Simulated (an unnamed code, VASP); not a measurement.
# AlAs: VASP beside the unnamed code

Wanted: the spread between two codes on one cell, functional and k mesh. The cell is taken from a series of runs on this material, whose earlier steps may have relaxed, scaled, displaced or heated it; both programs get it as it stands.

Method: plane waves, with VASP 6.6.1 beside it; PBE, in the unnamed code.

### 1. Starting point

It takes space group Imm2 (No. 44, orthorhombic). The conventional cell has a = 4.010 Å, b = 4.051 Å, c = 5.754 Å, α = 90.00°, β = 90.00°, γ = 90.00°. Nearest to Al lie 4 As at 2.47 to 2.48 Å. As has 4 Al at 2.47 to 2.48 Å nearest. Farther neighbours are not listed.

Coordinates:

```xyz
2
Lattice="-0.0147 2.8501 2.8772 2.8501 -0.0147 2.8772 2.8354 2.8354 0.0000" Properties=species:S:1:pos:R:3 pbc="T T T"
Al    2.8354    2.8354    0.0042
As    4.2531    4.2531    4.3117
```

### 2. VASP: zone-centre phonons, PBE

Second derivatives magnify differences that forces hide, and they need a tight electronic threshold.

Lines of VASP's logs that name or quote its potential files are left out.

INCAR reads:

```
SYSTEM = AlAs
PREC = Accurate
ENCUT = 500
EDIFF = 1E-08
NELM = 120
ISMEAR = 0
SIGMA = 0.01
LREAL = .FALSE.
ALGO = Normal
GGA = PE
NBANDS = 10
LORBIT = 11
LWAVE = .FALSE.
LCHARG = .FALSE.
ISIF = 2
IBRION = 8
LASPH = .TRUE.
GGA_COMPAT = .FALSE.
EFERMI = MIDGAP
KPAR = 2
```

POSCAR reads:

```
AlAs
1.0
   -0.0146905744      2.8500696627      2.8772374247
    2.8500696627     -0.0146905744      2.8772374247
    2.8353790883      2.8353790883      0.0000000000
Al As
1 1
Direct
    0.0007237446      0.0007237446      0.9992762554
    0.7492762554      0.7492762554      0.7507237446
```

KPOINTS reads:

```
Automatic mesh
0
Gamma
12 12 12
0 0 0
```

PAW data sets: Al and As (PBE family, release 64).

Command:

```sh
$ mpirun -np 2 vasp_std
```

Numbers of over 12 decimals in the logs are rounded to 6 here.

Log:

```text
[banner, memory and clock lines left out]
running    2 mpi-ranks, on    1 nodes
 distrk:  each k-point on    1 cores,    2 groups
 distr:  one band on    1 cores,    1 groups

 POSCAR found type information on POSCAR AlAs
 POSCAR found :  2 types and       2 ions
 LDA part: xc-table for (Slater+PW92), standard interpolation
 POSCAR, INCAR and KPOINTS ok, starting setup
 FFT: planning ... GRIDC
 FFT: planning ... GRID_SOFT
 FFT: planning ... GRID
 WAVECAR not read
 entering main loop
       N       E                     dE             d eps       ncg     rms          rms(c)
DAV:   1     0.132663936950E+02    0.13266E+02   -0.28994E+03  5656   0.576E+02
DAV:   2    -0.869557381866E+01   -0.21962E+02   -0.20959E+02  7276   0.875E+01
DAV:   3    -0.959661273952E+01   -0.90104E+00   -0.89958E+00  6918   0.184E+01
DAV:   4    -0.960328301054E+01   -0.66703E-02   -0.66697E-02  6664   0.187E+00
DAV:   5    -0.960339479299E+01   -0.11178E-03   -0.11178E-03  6572   0.234E-01    0.313E+00
DAV:   6    -0.941763489972E+01    0.18576E+00   -0.35666E-01  6000   0.230E+00    0.181E+00
DAV:   7    -0.938694492523E+01    0.30690E-01   -0.16586E-01  6514   0.171E+00    0.671E-01
DAV:   8    -0.938751832018E+01   -0.57339E-03   -0.11291E-02  6010   0.530E-01    0.109E-01
DAV:   9    -0.938764399604E+01   -0.12568E-03   -0.40902E-04  6680   0.125E-01    0.638E-02
DAV:  10    -0.938778548971E+01   -0.14149E-03   -0.21086E-04  6198   0.833E-02    0.910E-03
DAV:  11    -0.938778709132E+01   -0.16016E-05   -0.24164E-05  6850   0.207E-02    0.676E-03
DAV:  12    -0.938778706256E+01    0.28765E-07   -0.15824E-06  6206   0.727E-03    0.274E-03
DAV:  13    -0.938778718141E+01   -0.11886E-06   -0.61335E-07  6332   0.359E-03    0.148E-03
DAV:  14    -0.938778717695E+01    0.44641E-08   -0.28272E-08  6428   0.922E-04
   1 F= -.93877872E+01 E0= -.93877872E+01  d E =0.000000E+00
 Linear response reoptimize wavefunctions to high precision
DAV:   1    -0.938778718509E+01   -0.81383E-08   -0.39220E-09  6608   0.297E-04
DAV:   2    -0.938778718508E+01    0.11539E-10   -0.43083E-11  3094   0.504E-05
 Linear response DOF=           4
 Linear response progress:
  Degree of freedom:   1/  4
       N       E                     dE             d eps       ncg     rms          rms(c)
RMM:   1    -0.709514127882E-02   -0.70951E-02    0.81656E-04 43112   0.541E-01
RMM:   2    -0.592471067431E-02    0.11704E-02   -0.52351E-04 26821   0.140E-01    0.455E-02
RMM:   3    -0.585468368235E-02    0.70027E-04   -0.23975E-05 28602   0.312E-02    0.288E-02
RMM:   4    -0.579164070646E-02    0.63043E-04   -0.18865E-05 27197   0.309E-02    0.211E-03
RMM:   5    -0.578144731171E-02    0.10193E-04   -0.65243E-07 29515   0.385E-03    0.101E-03
RMM:   6    -0.577576764813E-02    0.56797E-05   -0.67339E-08 28819   0.169E-03    0.353E-04
RMM:   7    -0.577522103619E-02    0.54661E-06   -0.29722E-08 29511   0.519E-04    0.106E-04
RMM:   8    -0.577513982049E-02    0.81216E-07   -0.12012E-08 29677   0.161E-04    0.266E-05
RMM:   9    -0.577512489275E-02    0.14928E-07   -0.40487E-09 30308   0.453E-05    0.694E-06
RMM:  10    -0.577511105601E-02    0.13837E-07   -0.34981E-09 30520   0.146E-05    0.137E-06
RMM:  11    -0.577511480843E-02   -0.37524E-08   -0.72028E-09 32596   0.549E-06    0.731E-07
 first order change of Fermi-energy   0.66344E-05
 force on displaced ion       1 direction 1 :  -8.861  -0.065   0.000
 Linear response progress:
  Degree of freedom:   2/  4
       N       E                     dE             d eps       ncg     rms          rms(c)
RMM:   1    -0.704473749767E-02   -0.70447E-02    0.17543E-03 13434   0.542E-01
RMM:   2    -0.596049427961E-02    0.10842E-02   -0.50840E-04  8688   0.139E-01    0.458E-02
RMM:   3    -0.589417903615E-02    0.66315E-04   -0.21286E-05  9167   0.313E-02    0.289E-02
RMM:   4    -0.583682836997E-02    0.57351E-04   -0.18598E-05  8764   0.305E-02    0.220E-03
RMM:   5    -0.582629185411E-02    0.10537E-04   -0.67755E-07  9439   0.398E-03    0.997E-04
RMM:   6    -0.582073809019E-02    0.55538E-05   -0.12672E-07  9240   0.167E-03    0.363E-04
RMM:   7    -0.582012274872E-02    0.61534E-06   -0.25787E-08  9408   0.519E-04    0.114E-04
RMM:   8    -0.582000737595E-02    0.11537E-06   -0.54786E-09  9498   0.164E-04    0.315E-05
RMM:   9    -0.581999388576E-02    0.13490E-07   -0.11962E-09  9651   0.503E-05    0.772E-06
RMM:  10    -0.581998063391E-02    0.13252E-07   -0.46953E-09  9798   0.153E-05    0.207E-06
RMM:  11    -0.581998530687E-02   -0.46730E-08   -0.34622E-09 10134   0.601E-06    0.103E-06
 first order change of Fermi-energy   0.13671E+01
 force on displaced ion       1 direction 3 :  -0.000  -0.000  -8.907
 Linear response progress:
  Degree of freedom:   3/  4
       N       E                     dE             d eps       ncg     rms          rms(c)
RMM:   1    -0.447210672659E-01   -0.44721E-01    0.86747E-02 40323   0.116E+00
RMM:   2    -0.447986488812E-01   -0.77582E-04   -0.85122E-04 27655   0.194E-01    0.835E-02
RMM:   3    -0.449989765951E-01   -0.20033E-03   -0.58536E-05 28664   0.404E-02    0.486E-02
RMM:   4    -0.454483879293E-01   -0.44941E-03   -0.50262E-05 28233   0.381E-02    0.609E-03
RMM:   5    -0.454451596471E-01    0.32283E-05   -0.18068E-06 29577   0.754E-03    0.219E-03
RMM:   6    -0.454381332554E-01    0.70264E-05   -0.56047E-08 30498   0.107E-03    0.129E-03
RMM:   7    -0.454343679159E-01    0.37653E-05   -0.39197E-08 29121   0.896E-04    0.875E-05
RMM:   8    -0.454344502476E-01   -0.82332E-07   -0.11411E-08 30636   0.178E-04    0.603E-05
RMM:   9    -0.454346433580E-01   -0.19311E-06   -0.84705E-09 29974   0.757E-05    0.955E-06
RMM:  10    -0.454346691458E-01   -0.25788E-07   -0.59378E-09 32082   0.159E-05    0.526E-06
RMM:  11    -0.454346773399E-01   -0.81942E-08   -0.52367E-09 30541   0.931E-06    0.783E-07
 first order change of Fermi-energy   0.73106E-04
 force on displaced ion       2 direction 1 :  -8.858  -0.065   0.000
 Linear response progress:
  Degree of freedom:   4/  4
       N       E                     dE             d eps       ncg     rms          rms(c)
RMM:   1    -0.447410737523E-01   -0.44741E-01    0.87722E-02 12745   0.116E+00
RMM:   2    -0.448517505825E-01   -0.11068E-03   -0.86113E-04  8934   0.193E-01    0.844E-02
RMM:   3    -0.450545517283E-01   -0.20280E-03   -0.60781E-05  9206   0.410E-02    0.490E-02
RMM:   4    -0.455103296500E-01   -0.45578E-03   -0.53560E-05  9015   0.386E-02    0.621E-03
RMM:   5    -0.455071991429E-01    0.31305E-05   -0.19697E-06  9448   0.776E-03    0.222E-03
RMM:   6    -0.455000480724E-01    0.71511E-05   -0.38336E-08  9752   0.110E-03    0.130E-03
RMM:   7    -0.454963908583E-01    0.36572E-05   -0.26657E-08  9327   0.885E-04    0.102E-04
RMM:   8    -0.454964468695E-01   -0.56011E-07   -0.42288E-09  9759   0.184E-04    0.561E-05
RMM:   9    -0.454965727841E-01   -0.12591E-06   -0.12731E-09  9644   0.691E-05    0.175E-05
RMM:  10    -0.454966305102E-01   -0.57726E-07   -0.80190E-10 10029   0.219E-05    0.464E-06
RMM:  11    -0.454966389650E-01   -0.84548E-08   -0.77970E-10 10123   0.908E-06    0.270E-06
 first order change of Fermi-energy  -0.13664E+01
 force on displaced ion       2 direction 3 :  -0.000  -0.000  -8.904
 Linear response finished
```

From OUTCAR (step 2):

```text
ion  position               nearest neighbor table
   1  0.001  0.001  0.999-   2 2.47   2 2.47   2 2.48   2 2.48
   2  0.749  0.749  0.751-   1 2.47   1 2.47   1 2.48   1 2.48

  LATTYP: Found a body centered orthorhombic cell.
 ALAT       =     4.0098315611
 B/A-ratio  =     1.0103623353
 C/A-ratio  =     1.4350914151

 Subroutine GETGRP returns: Found  4 space group operations
 (whereof  4 operations were pure point group operations)

The static configuration has the point symmetry C_2v.

 Found    280 irreducible k-points:

   k-points           NKPTS =    280   k-points in BZ     NKDIM =    280   number of bands    NBANDS=     10

   dimension x,y,z NGX =    30 NGY =   30 NGZ =   30
   dimension x,y,z NGXF=    60 NGYF=   60 NGZF=   60

   ENCUT  =  500.0 eV  36.75 Ry    6.06 a.u.   7.38  7.38  7.31*2*pi/ulx,y,z

   NELECT =       8.0000    total number of electrons

 k-points in reciprocal lattice and weights: Automatic mesh
   0.00000000  0.00000000  0.00000000       0.001
   0.08333333  0.00000000  0.00000000       0.002
   0.16666667 -0.00000000  0.00000000       0.002
   0.25000000  0.00000000  0.00000000       0.002
   0.33333333 -0.00000000  0.00000000       0.002
   0.41666667  0.00000000  0.00000000       0.002
   0.50000000  0.00000000  0.00000000       0.001
   0.08333333  0.08333333  0.00000000       0.001
   0.16666667  0.08333333  0.00000000       0.002
[...]
0.25000000  0.25000000  0.50000000       0.001
  -0.25000000  0.25000000  0.50000000       0.001

 average (electrostatic) potential at core
       1 -76.4811       2 -49.8371

  Total        0.2048894      0.2048894      0.0492889      0.1574054      0.0000000      0.0000000
  in kB        7.0230364      7.0230364      1.6894859      5.3954168      0.0000000      0.0000000
  external PRESSURE =       5.2451863 kB  Pullay stress =       0.0000000 kB

  energy-cutoff  :      500.00
  volume of cell :       46.74
      direct lattice vectors                 reciprocal lattice vectors
    -0.014690574  2.850069663  2.877237425    -0.174534676  0.174534676  0.173777804
     2.850069663 -0.014690574  2.877237425     0.174534676 -0.174534676  0.173777804
     2.835379088  2.835379088  0.000000000     0.176343263  0.176343263 -0.173777804

 POSITION                                       TOTAL-FORCE (eV/Angst)
 -----------------------------------------------------------------------------------
      2.83538      2.83538      0.00416         0.000000      0.000000      0.001199
      4.25307      4.25307      4.31169        -0.000000     -0.000000     -0.001199
 -----------------------------------------------------------------------------------
    total drift:                                0.000000      0.000000     -0.000036

 Eigenvectors and eigenvalues of the dynamical matrix
 ----------------------------------------------------

   1 f  =   10.485968 THz    65.885281 2PiTHz  349.774248 cm-1    43.366460 meV
             X         Y         Z           dx          dy          dz
      2.835379  2.835379  0.004165    -0.606336   -0.606336    0.000000
      4.253069  4.253069  4.311691     0.363808    0.363808   -0.000000

   2 f  =   10.475059 THz    65.816739 2PiTHz  349.410370 cm-1    43.321345 meV
             X         Y         Z           dx          dy          dz
      2.835379  2.835379  0.004165     0.000000    0.000000    0.857500
      4.253069  4.253069  4.311691    -0.000000    0.000000   -0.514485

   3 f  =   10.409792 THz    65.406651 2PiTHz  347.233278 cm-1    43.051420 meV
             X         Y         Z           dx          dy          dz
      2.835379  2.835379  0.004165    -0.606343    0.606343   -0.000000
      4.253069  4.253069  4.311691     0.363798   -0.363798    0.000000

   4 f/i=    0.000701 THz     0.004406 2PiTHz    0.023392 cm-1     0.002900 meV
             X         Y         Z           dx          dy          dz
      2.835379  2.835379  0.004165    -0.363808   -0.363808   -0.000000
      4.253069  4.253069  4.311691    -0.606336   -0.606336   -0.000000

   5 f/i=    0.000873 THz     0.005485 2PiTHz    0.029118 cm-1     0.003610 meV
             X         Y         Z           dx          dy          dz
      2.835379  2.835379  0.004165    -0.363798    0.363798    0.000000
      4.253069  4.253069  4.311691    -0.606343    0.606343    0.000000

   6 f/i=    0.000914 THz     0.005741 2PiTHz    0.030477 cm-1     0.003779 meV
             X         Y         Z           dx          dy          dz
      2.835379  2.835379  0.004165    -0.000000    0.000000   -0.514485
      4.253069  4.253069  4.311691    -0.000000    0.000000   -0.857500

 ELASTIC MODULI CONTR FROM IONIC RELAXATION (kBar)
 Direction    XX          YY          ZZ          XY          YZ          ZX
 --------------------------------------------------------------------------------
 XX          -0.1137     -0.1137     -0.2194     -4.7378     -0.0000     -0.0000
 YY          -0.1137     -0.1137     -0.2194     -4.7378     -0.0000     -0.0000
 ZZ          -0.2194     -0.2194     -0.4231     -9.1378     -0.0000     -0.0000
 XY          -4.7378     -4.7378     -9.1378   -197.3407     -0.0000     -0.0000
 YZ          -0.0000     -0.0000     -0.0000     -0.0000   -202.3875    -11.0254
 ZX          -0.0000     -0.0000     -0.0000     -0.0000    -11.0254   -195.9663
 --------------------------------------------------------------------------------
```

### 3. The unnamed code: zone-centre phonons, PBE

The unnamed code runs on its PAW soft_1 files.

The same cell, functional and mesh now go to the unnamed code, which takes its cutoff from its data sets.

input.yaml reads:

```yaml
crystal:
  lattice:
    - [-0.0146905744, 2.8500696627, 2.8772374247]
    - [2.8500696627, -0.0146905744, 2.8772374247]
    - [2.8353790883, 2.8353790883, 0.0]
  atoms:
    - { symbol: Al, position: [0.0007237446, 0.0007237446, -0.0007237446] }
    - { symbol: As, position: [0.7492762554, 0.7492762554, 0.7507237446] }
kpoints:
  mp_grid: { grid: [12, 12, 12] }
hamiltonian:
  xc: pbe
  pseudopotentials: { kind: paw, paw: { folder: soft_1 } }
scf:
  occupations: { method: fixed }
output:
  eigenvalues: true
phonons:
  method: dfpt
```

Command:

```sh
$ dft run input.yaml --threads 4 --pin off --max-ram 10240MiB --backend cpu --events-out ev --progress --plain --runs-dir out
```

Log:

```text
zone centre: on kpoints.mp_grid the ground state, and the responses unless they are solved on pairs of k-points, stand on 476 of the mesh's 1728 k-points, reduced under 2 symmetry operations, with k and −k counted as one. Each operation leaves every solved displacement unchanged or reverses it
Engine: dft, aarch64-unknown-linux-gnu
Pseudopotentials: kind: paw
Pseudopotential: Al, paw, valence charge 3, recommended cutoff 420 eV (normal), soft_1/Al.paw
Pseudopotential: As, paw, valence charge 15, recommended cutoff 420 eV (normal), soft_1/As.paw
Functional definition: PBE
  parameter kappa = 0.804
  parameter beta = 0.066725
  exchange = pbe_x(kappa = kappa, mu = beta*pi^2/3)
  correlation = pbe_c(beta = beta)
Crystal: 2 atoms, lattice volume = 46.742 Å³
Basis set: ecut = 420 eV, 925 PW (Γ), exchange–correlation on 60×60×60 points (8 copies of the dense FFT grid, shifted against one another)
Bands: 13, of which v1, the nominal top of the filled ones, is band 9 counted from 1 (8 counted from 0)
Symmetry: 4 space group operations
k-points: 476 of 1728 (irreducible under 2 space group operations, time reversal used)
Non-local potential: Al, projectors of the file, l = 0: 2, l = 1: 2, l = 2: 1
Non-local potential: As, projectors of the file, l = 0: 2, l = 1: 2, l = 2: 3, l = 3: 1
PAW form: soft (Blöchl's): semilocal exchange-correlation on the pseudo side does not see the compensation charge
PAW one-centre angular grid: Al, 110 points (default); XC on 64 Gauss nodes
PAW one-centre angular grid: As, 590 points (default); XC on 64 Gauss nodes
Initial density: superposition of atomic densities (chi_scale 0.1, normalization cell, long waves kept (reshape's long-wave potential 0.00 eV rms))
Initial wavefunctions: pseudopotential atomic-orbital guess
Functional: x = pbe(κ = 0.804, μ = 0.219515), c = pbe(β = 0.066725)
SCF iter   1: F=—  HF=-5394.743417 eV  |F-HF|=—  |Δ(HF+E_count)|=         —  Δρ=3.53e-2  dr2=6.59e-1  ethr=3.10e-3  ⟨swp⟩=4.6  Hψ=31814  notcnv=0  defer=838
preconditioner: auto → none  [insulator: Δε(μ)=1.784 eV  Ē_g=9.936 eV  n_scr=14 (ndim 8)  ℏωp=15.4 eV  f_vac=0.000  ε∞_Penn≈3.4]
SCF iter   2: F=—  HF=-5394.633238 eV  |F-HF|=—  |Δ(HF+E_count)|=   1.10e-1  Δρ=1.63e-2  dr2=9.21e-2  ethr=3.10e-3  ⟨swp⟩=2.1  Hψ=11171  notcnv=0  defer=883
SCF iter   3: F=—  HF=-5394.625450 eV  |F-HF|=—  |Δ(HF+E_count)|=   7.79e-3  Δρ=4.24e-3  dr2=9.84e-3  ethr=5.12e-4  ⟨swp⟩=3.0  Hψ=11483  notcnv=0  defer=893
SCF iter   4: F=—  HF=-5394.622746 eV  |F-HF|=—  |Δ(HF+E_count)|=   2.70e-3  Δρ=7.82e-4  dr2=1.50e-4  ethr=5.46e-5  ⟨swp⟩=2.0  Hψ=11429  notcnv=0  defer=950
SCF iter   5: F=—  HF=-5394.622793 eV  |F-HF|=—  |Δ(HF+E_count)|=   4.72e-5  Δρ=2.00e-4  dr2=7.47e-6  ethr=8.33e-7  ⟨swp⟩=2.2  Hψ=8474  notcnv=0  defer=952
SCF iter   6: F=—  HF=-5394.622800 eV  |F-HF|=—  |Δ(HF+E_count)|=   6.64e-6  Δρ=2.22e-5  dr2=1.21e-7  ethr=4.15e-8  ⟨swp⟩=2.1  Hψ=7632  notcnv=0
SCF iter   7: F=—  HF=-5394.622800 eV  |F-HF|=—  |Δ(HF+E_count)|=   2.26e-7  Δρ=1.71e-6  dr2=1.63e-9  ethr=6.70e-10  ⟨swp⟩=2.0  Hψ=10472  notcnv=0
SCF iter   8: F=-5394.622800 eV  HF=-5394.622800 eV  |F-HF|=5.73e-11  |Δ(HF+E_count)|=   1.75e-9  Δρ=3.62e-7  dr2=8.29e-11  ethr=1.00e-12  ⟨swp⟩=8.2  Hψ=38036  notcnv=0
SCF 1 converged in 8 iterations: F = -5394.622800 eV  dr2 = 8.29e-11
  greatest PAW one-centre occupation: 0.999 electrons in one spin orbital (limit 2), on the As atom at site 1 (counted from 0), in its partial waves of l = 2
DFPT response loops at Γ: preconditioner auto → none (the input reference at scf.mixing.eps_inf says where Resta's filter doesn't serve); β = 0.50; Broyden in place of MSR1
SCF converged after 8 iterations
Free energy (F): -5394.622800 eV
Harris-Foulkes:  -5394.622800 eV  (|F-HF|=5.73e-11)
Internal energy: -5394.622800 eV  (E = F + TS)
E sigma→0 (E₀):  -5394.622800 eV
Fermi energy:    5.847996 eV
--- Per-component energies (eV) ---
  E_band       = -276.220710
  E_kinetic    = 120.094543
  E_local      = -2403.266967  (includes V_loc(G=0)·N_el)
  E_nonlocal   = -383.250477
  E_hartree    = 1304.457287
  E_xc         = -107.954901
  E_vxc        = -102.736847  (∫ρ·V_xc dr)
  E_paw        = -2482.970114  (= ΣΔE_a)
  E_vpaw       = -115.975701  (= ΣTr[D̂ρ^β])
  E_aug_tail   = -0.000007  (compensation charges beyond the density's cutoff)
  E_ewald      = -1441.732164
  E_smearing   = -0.000000  (= −TS)
  E_closure    = -0.000000  (closes the sum)
  Σ components = -5394.622800   (vs F -5394.622800, Δ=0.00e0)
--- Band table (eV; the first three rows and the last of 476) ---
  k-point 0: bands = [... 5 lower, -5.9050, 5.7587, 5.7650, 5.8480, 7.6056, 9.9805, 10.0565, 10.0949]
  k-point 1: bands = [... 5 lower, -5.8386, 5.0293, 5.6932, 5.7123, 8.1427, 10.1164, 10.1734, 10.2162]
  k-point 2: bands = [... 5 lower, -5.6457, 3.7429, 5.5178, 5.5208, 8.4311, 10.4198, 10.4767, 10.9058]
  k-point 475: bands = [... 5 lower, -4.0591, 0.4365, 3.6757, 3.7927, 7.3106, 8.1560, 15.8748, 15.9100]
--- Phonons (Γ-DFPT): 4 representative perturbations + reference, on 476 of 1728 k-points (Σ response iterations 13) ---
  k mesh reduced under 2 symmetry operations, with k and −k counted as one. Each operation leaves every solved displacement unchanged or reverses it
  ASR residual: 1.057e-4 → 0.000e0 eV/Å²; symmetrization residual: 1.683e-6 eV/Å²
  ASR residual per site (eV/Å²): 4.26e-5 1.06e-4
  Γ frequencies (cm⁻¹): 0.00 0.00 0.00 345.79 347.98 348.36
  non-analytic LO–TO correction: not included (Born effective charges unavailable; polar crystals: no LO–TO splitting at Γ)
```

Elapsed: 30 s, on 4 threads of Arm Neoverse V2, shared host; peak memory 1 GiB.

In the SCF lines HF is the Harris–Foulkes energy and dr2 the Hartree energy of the density residual, in eV; the loop may stop once dr2 is under the threshold and the program's other checks hold. Hψ counts applications of the Hamiltonian.

### 4. Side by side

Known differences besides the potentials themselves: fixed occupations in the unnamed code, narrow Gaussian smearing in VASP; the data sets hold 18 valence electrons in the unnamed code (on its PAW soft_1 files) and 8 in VASP; the cutoff is 420 eV in the unnamed code and 500 eV in VASP. Total energies have different zeros and are not compared.

Compared:

```csv
quantity,unnamed code,VASP,difference
optical mode 1 (cm⁻¹),345.8,347.2,-0.42 %
optical mode 2 (cm⁻¹),348.0,349.4,-0.41 %
optical mode 3 (cm⁻¹),348.4,349.8,-0.40 %
```

Modes are paired by rising frequency, not by their patterns, so a pair may set unlike modes beside each other; they are those without the splitting of longitudinal modes.

### 5. Results

| Quantity | Value |
| --- | --- |
| r.m.s. difference of the optical zone-centre modes, each program's sorted by frequency (zone-centre phonons, PBE) | 1.4 cm⁻¹ |

The r.m.s. difference of the optical zone-centre modes, each program's sorted by frequency is 1.4 cm⁻¹ (zone-centre phonons, PBE). The data sets hold unlike numbers of valence electrons (18 in the unnamed code and 8 in VASP), so part of the differences may come from the potentials. How closely two codes agree says nothing of how well the functional describes the real material.

[Lines on the potential files, build, host, timing and source positions are cut from VASP's logs without a mark.]

[Logs are printed without paths, hosts, clocks, repeated set-up lines and the standing remarks that a program may print on its own settings, such as how far it seeks lower states.]

[Hosts, paths, dates, database ids (printed as entryN), source tags and the programs' standing remarks are cut or masked in the printed files.]

[VASP runs that did not converge can be left out without a line of their own.]
